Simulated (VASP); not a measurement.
# CdAg (Cmmm) in VASP: settings compared

Aim: see how the results for CdAg move with the level of theory and the settings. Levels: LDA, PBEsol, BLYP. Tasks: single point.

Program: VASP 6.6.1. These are calculated values, not measurements. Logs are shortened: lines on timing, memory, paths and dates and some standing lists are left out, and cuts for length are marked.

## Step 1: The cell of the first run

The structure is orthorhombic, space group Cmmm (No. 65). Conventional cell: a = 3.361 Å, b = 4.799 Å, c = 4.693 Å, α = 90.00°, β = 90.00°, γ = 90.00°. Within 3.8 Å of Cd (site symmetry mmm) lie 8 Ag at 2.89 to 3.36 Å and 6 Cd at 2.93 to 3.36 Å. Within 3.8 Å of Ag (site symmetry mmm) lie 8 Cd at 2.89 to 3.36 Å and 6 Ag at 2.93 to 3.36 Å.

## Step 2: Single point, LDA

INCAR

```
PREC = Accurate
ENCUT = 520
EDIFF = 1E-6
ISMEAR = 1
SIGMA = 0.15
LREAL = False
LASPH = True
NELM = 60
ALGO = Normal
ISIF = 2
LWAVE = False
LCHARG = False
GGA = CA
NBANDS = 18
```

KPOINTS

```
Automatic mesh
0
Gamma
  10 10 6
```

POSCAR

```
CdAg
1.0
    1.6806200000     -2.3992800000      0.0000000000
    1.6806200000      2.3992800000      0.0000000000
    0.0000000000      0.0000000000      4.6933500000
Cd Ag
1 1
Direct
    0.5000000000      0.5000000000      0.5000000000
    0.0000000000      0.0000000000      0.0000000000
```

Potentials or basis: VASP PAW LDA potentials, release 64 (Cd, Ag).

Started as:

```
cat potpaw_LDA.64/Cd/POTCAR potpaw_LDA.64/Ag/POTCAR > POTCAR
mpirun -np 1 vasp_std > vasp.out
```

OUTCAR:

```text
PREC = Accurate
   ENCUT = 520
   EDIFF = 1E-6
   ISMEAR = 1
   LREAL = False
   LASPH = True
   NELM = 60
   ISIF = 2
   GGA = CA

 ion  position               nearest neighbor table
   1  0.500  0.500  0.500-   2 2.89   2 2.89   2 2.89   2 2.89   2 3.36   2 3.36   2 3.36   2 3.36

   2  0.000  0.000  0.000-   1 2.89   1 2.89   1 2.89   1 2.89   1 3.36   1 3.36   1 3.36   1 3.36

  LATTYP: Found a base centered orthorhombic cell.
 ALAT       =     3.3612400000
 B/A-ratio  =     1.4276159989
 C/A-ratio  =     1.3963150504

  Lattice vectors:

 A1 = (   1.6806200000,  -2.3992800000,   0.0000000000)
 A2 = (   1.6806200000,   2.3992800000,   0.0000000000)
 A3 = (   0.0000000000,   0.0000000000,   4.6933500000)

Analysis of symmetry for initial positions (statically):
=====================================================================
 Subroutine PRICEL returns:
 Original cell was already a primitive cell.

 Routine SETGRP: Setting up the symmetry group for a
 base centered orthorhombic supercell.

 Subroutine GETGRP returns: Found  8 space group operations
 (whereof  8 operations were pure point group operations)
 out of a pool of  8 trial point group operations.

The static configuration has the point symmetry D_2h.

Analysis of symmetry for dynamics (positions and initial velocities):
=====================================================================
 Subroutine PRICEL returns:
 Original cell was already a primitive cell.

 Routine SETGRP: Setting up the symmetry group for a
 base centered orthorhombic supercell.

 Subroutine GETGRP returns: Found  8 space group operations
 (whereof  8 operations were pure point group operations)
 out of a pool of  8 trial point group operations.

The dynamic configuration has the point symmetry D_2h.

 Subroutine INISYM returns: Found  8 space group operations
 (whereof  8 operations are pure point group operations),
 and found     1 'primitive' translations

----------------------------------------------------------------------------------------

                                     Primitive cell

  volume of cell :      37.8498

  direct lattice vectors                    reciprocal lattice vectors
     1.680620000 -2.399280000  0.000000000     0.297509253 -0.208395852  0.000000000
     1.680620000  2.399280000  0.000000000     0.297509253  0.208395852  0.000000000
     0.000000000  0.000000000  4.693350000     0.000000000  0.000000000  0.213067425

  length of vectors
     2.929339192  2.929339192  4.693350000     0.363236268  0.363236268  0.213067425

  position of ions in fractional coordinates (direct lattice)
     0.500000000  0.500000000  0.500000000
     0.000000000  0.000000000  0.000000000

  ion indices of the primitive-cell ions
   primitive index   ion index
                 1           1
                 2           2

----------------------------------------------------------------------------------------

 KPOINTS: Automatic mesh

Automatic generation of k-mesh.
 Grid dimensions read from file:
 generate k-points for:   10   10    6

 Generating k-lattice:

  Cartesian coordinates                     Fractional coordinates (reciprocal lattice)
     0.029750925 -0.020839585  0.000000000     0.100000000  0.000000000  0.000000000
     0.029750925  0.020839585  0.000000000     0.000000000  0.100000000  0.000000000
     0.000000000  0.000000000  0.035511238     0.000000000  0.000000000  0.166666667

  Length of vectors
     0.036323627  0.036323627  0.035511238

  Shift w.r.t. Gamma in fractional coordinates (k-lattice)
     0.000000000  0.000000000  0.000000000

 Subroutine IBZKPT returns following result:
 ===========================================

 Found    124 irreducible k-points:

 Following reciprocal coordinates:
            Coordinates               Weight
  0.000000  0.000000  0.000000      1.000000
  0.100000  0.000000  0.000000      4.000000
  0.200000  0.000000  0.000000      4.000000
  0.300000  0.000000  0.000000      4.000000
  0.400000 -0.000000  0.000000      4.000000
  0.500000 -0.000000  0.000000      2.000000
[... 16 lines left out ...]
  0.300000  0.300000  0.000000      2.000000
  0.400000  0.300000  0.000000      4.000000
 [... further k-points ...]
   k-points           NKPTS =    124   k-points in BZ     NKDIM =    124   number of bands    NBANDS=     18
   number of dos      NEDOS =    301   number of ions     NIONS =      2
   total plane-waves  NPLWV =  20736
   dimension x,y,z NGX =    24 NGY =   24 NGZ =   36
   dimension x,y,z NGXF=    48 NGYF=   48 NGZF=   72
   ions per type =               1   1
   NGX,Y,Z   is equivalent  to a cutoff of  13.62, 13.62, 12.75 a.u.
   NGXF,Y,Z  is equivalent  to a cutoff of  27.24, 27.24, 25.50 a.u.
 SYSTEM =  unknown system
   PREC   = accura    normal or accurate (medium, high low for compatibility)
   ISTART =      0    job   : 0-new  1-cont  2-samecut
   ICHARG =      2    charge: 1-file 2-atom 10-const
   ISPIN  =      1    spin polarized calculation?
   LNONCOLLINEAR =      F non collinear calculations
   LSORBIT =      F    spin-orbit coupling
   LASPH  =      T    aspherical Exc in radial PAW
   ENCUT  =  520.0 eV  38.22 Ry    6.18 a.u.   5.45  5.45  8.73*2*pi/ulx,y,z
   NELM   =     60;   NELMIN=  2; NELMDL= -5     # of ELM steps
   EDIFF  = 0.1E-05   stopping-criterion for ELM
   LREAL  =      F    real-space projection
   EDIFFG = 0.1E-04   stopping-criterion for IOM
   NSW    =      0    number of steps for IOM
   IBRION =     -1    ionic relax: 0-MD 1-quasi-New 2-CG
   NFREE  =      0    steps in history (QN), initial steepest desc. (CG)
   ISIF   =      2    stress and relaxation
   ISYM   =      2    0-nonsym 1-usesym 2-fastsym
   POTIM  = 0.5000    time-step for ionic-motion
   TEBEG  =    0.0;   TEEND  =   0.0 temperature during run
   PSTRESS=    0.0 pullay stress
   NELECT =      23.0000    total number of electrons
   NUPDOWN=      -1.0000    fix difference up-down
   EMIN   =  10.00;   EMAX   =-10.00  energy-range for DOS
   EFERMI =   0.00;   METHOD = LEGACY
   ISMEAR =     1;   SIGMA  =   0.15  broadening in eV -4-tet -1-fermi 0-gaus
   EFERMI_NEDOS =   21; number of points for ismear=-14 and -15
   IALGO  =     38    algorithm
   IMIX   =      4    mixing-type and parameters
     AMIX     =   0.40;   BMIX     =  1.00
     AMIX_MAG =   1.60;   BMIX_MAG =  1.00
  volume/ion in A,a.u.               =      18.92       127.71
  Fermi-wavevector in a.u.,A,eV,Ry     =   1.386638  2.620365 26.160791  1.922764
  Thomas-Fermi vector in A             =   2.510934
   LORBIT       =      0    0 simple, 1 ext, 2 COOP (PROOUT), +10 PAW based schemes
   GGA     = CA    functional components
   LHFCALC =     F    Hartree Fock is set to
   AEXX    =    0.0000 exact exchange contribution
   IVDW    =     0    specifies the selected vdW correction
   LEPSILON=     F    determine dielectric tensor
   LRPA    =     F    only Hartree local field effects (RPA)
 non-spin polarized calculation
 Methfessel and Paxton  Order N= 1 SIGMA  =   0.15
  energy-cutoff  :      520.00
  volume of cell :       37.85
 maximum number of plane-waves:      1043
 NGX is ok and might be reduce to    24
   NGX = 11   NGY = 11   NGZ = 17

 number of electron      23.0000000 magnetization

 Free energy of the ion-electron system (eV)
  ---------------------------------------------------
  ext. energy  EPLUGINS =         0.00000000
  ---------------------------------------------------
  free energy    TOTEN  =        -5.30394186 eV

  energy without entropy =       -5.30272264  energy(sigma->0) =       -5.30353545

 E-fermi :   5.3536     XC(G=0): -12.0497

 val. band max:        5.3410051494   @ k =   0.4000   0.2000   0.1667
 cond. band min:       5.3592574213   @ k =   0.3000   0.2000   0.3333
 fundamental gap:      0.0182522720
 Fermi energy:         5.3536264602

 k-point     1 :       0.0000    0.0000    0.0000
  band No.  band energies     occupation
      1      -4.2635      2.00000
      2      -4.2182      2.00000
      3      -3.3994      2.00000
      4      -3.3572      2.00000
      5      -3.3025      2.00000
      6      -3.0841      2.00000
[... 10 lines left out ...]
     17      21.9796      0.00000
     18      22.1858      0.00000

 k-point     2 :       0.1000    0.0000    0.0000
  band No.  band energies     occupation
      1      -4.2340      2.00000
      2      -4.1240      2.00000
      3      -3.4355      2.00000
      4      -3.3327      2.00000
      5      -3.1248      2.00000
      6      -3.1216      2.00000
[... 10 lines left out ...]
     17      21.4630      0.00000
     18      22.3456      0.00000

 k-point     3 :       0.2000    0.0000    0.0000
  band No.  band energies     occupation
      1      -4.2471      2.00000
      2      -3.8506      2.00000
      3      -3.5646      2.00000
      4      -3.2913      2.00000
      5      -3.1765      2.00000
      6      -2.5001      2.00000
[... 10 lines left out ...]
     17      19.2520      0.00000
     18      20.8870      0.00000

 k-point     4 :       0.3000    0.0000    0.0000
  band No.  band energies     occupation
      1      -4.3010      2.00000
      2      -3.7541      2.00000
      3      -3.5832      2.00000
      4      -3.1985      2.00000
      5      -3.1778      2.00000
      6      -1.4817      2.00000
[... 375 lines left out ...]
      4      -3.5224      2.00000
      5      -3.4441      2.00000
      6      -2.2012      2.00000
[... 10 lines left out ...]
     17      20.1251      0.00000
     18      21.6234      0.00000

 k-point    23 :       0.3000    0.3000    0.0000
  band No.  band energies     occupation
      1      -3.7698      2.00000
      2      -3.7190      2.00000
      3      -3.6636      2.00000
      4      -3.5761      2.00000
      5      -3.4311      2.00000
      6       0.2739      2.00000
[... 10 lines left out ...]
     17      14.1466      0.00000
     18      16.0154      0.00000

 k-point    24 :       0.4000    0.3000    0.0000
  band No.  band energies     occupation
      1      -3.9431      2.00000
      2      -3.8701      2.00000
      3      -3.7026      2.00000
      4      -3.4755      2.00000
      5      -3.2510      2.00000
      6       0.2565      2.00000
[... 10 lines left out ...]
     17      13.1770      0.00000
     18      16.1921      0.00000

 [... further k-points ...]

------------------------ aborting loop because EDIFF is reached ----------------------------------------

  FORCE on cell =-STRESS in cart. coord.  units (eV):
  Direction    XX          YY          ZZ          XY          YZ          ZX
  --------------------------------------------------------------------------------------
  -------------------------------------------------------------------------------------
  Total       -1.5083434     -1.5920255     -1.4835163      0.0000000      0.0000000      0.0000000
  in kB      -63.8480169    -67.3902706    -62.7970876      0.0000000      0.0000000      0.0000000
  external PRESSURE =     -64.6784584 kB  Pullay stress =       0.0000000 kB

 VOLUME and BASIS-vectors are now :
 -----------------------------------------------------------------------------
  energy-cutoff  :      520.00
  volume of cell :       37.85
      direct lattice vectors                 reciprocal lattice vectors
     1.680620000 -2.399280000  0.000000000     0.297509253 -0.208395852  0.000000000
     1.680620000  2.399280000  0.000000000     0.297509253  0.208395852  0.000000000
     0.000000000  0.000000000  4.693350000     0.000000000  0.000000000  0.213067425

 POSITION                                       TOTAL-FORCE (eV/Angst)
 -----------------------------------------------------------------------------------
      1.68062      0.00000      2.34667        -0.000000      0.000000      0.000000
      0.00000      0.00000      0.00000         0.000000      0.000000      0.000000
 -----------------------------------------------------------------------------------
    total drift:                                0.000000      0.000000     -0.000000

  FREE ENERGIE OF THE ION-ELECTRON SYSTEM (eV)
  ---------------------------------------------------
  free  energy   TOTEN  =        -5.3039418620 eV

  energy  without entropy=       -5.3027226356  energy(sigma->0) =       -5.30353545
```

Wall time 57 s (1 thread of Intel Xeon 8259CL, shared host); peak memory 0.21 GiB.

What came out:

| Property | Result |
| --- | --- |
| Free energy | -5.3039 eV |
| Pressure | -6.5 GPa |
| Band gap on the k mesh | zero (an odd number of electrons rules out a gap without spin polarisation) |

Stress tensor (GPa, compression positive):
```
-6.38  0.00  0.00
 0.00 -6.74  0.00
 0.00  0.00 -6.28
```

Levels at points of the mesh, in eV from the Fermi level:
```tsv
k point	band 8	band 9	band 10	band 11	band 12	band 13	band 14	band 15	band 16	band 17
(0.00, 0.00, 0.00)	-5.34	-4.12	-4.03	-3.96	-1.27	1.72	11.43	11.52	16.45	16.63
(0.50, 0.00, 0.00)	-5.15	-4.17	-3.74	-2.48	-1.17	5.24	5.90	6.04	6.29	11.42
(0.50, 0.50, 0.00)	-4.37	-4.32	-3.24	-1.59	1.17	4.79	4.86	5.13	9.21	10.65
(0.00, 0.00, 0.50)	-5.37	-4.96	-4.31	-4.16	-3.98	9.57	10.00	13.42	14.04	14.17
(0.50, 0.00, 0.50)	-4.14	-4.10	-3.58	-1.89	-0.92	0.76	2.16	10.83	11.82	12.06
(0.50, 0.50, 0.50)	-4.83	-4.36	-3.24	0.99	1.06	1.88	2.98	7.11	8.36	9.94
```

Caveat: the cell stands under tension.

(Part 1 of 2 ends here.)
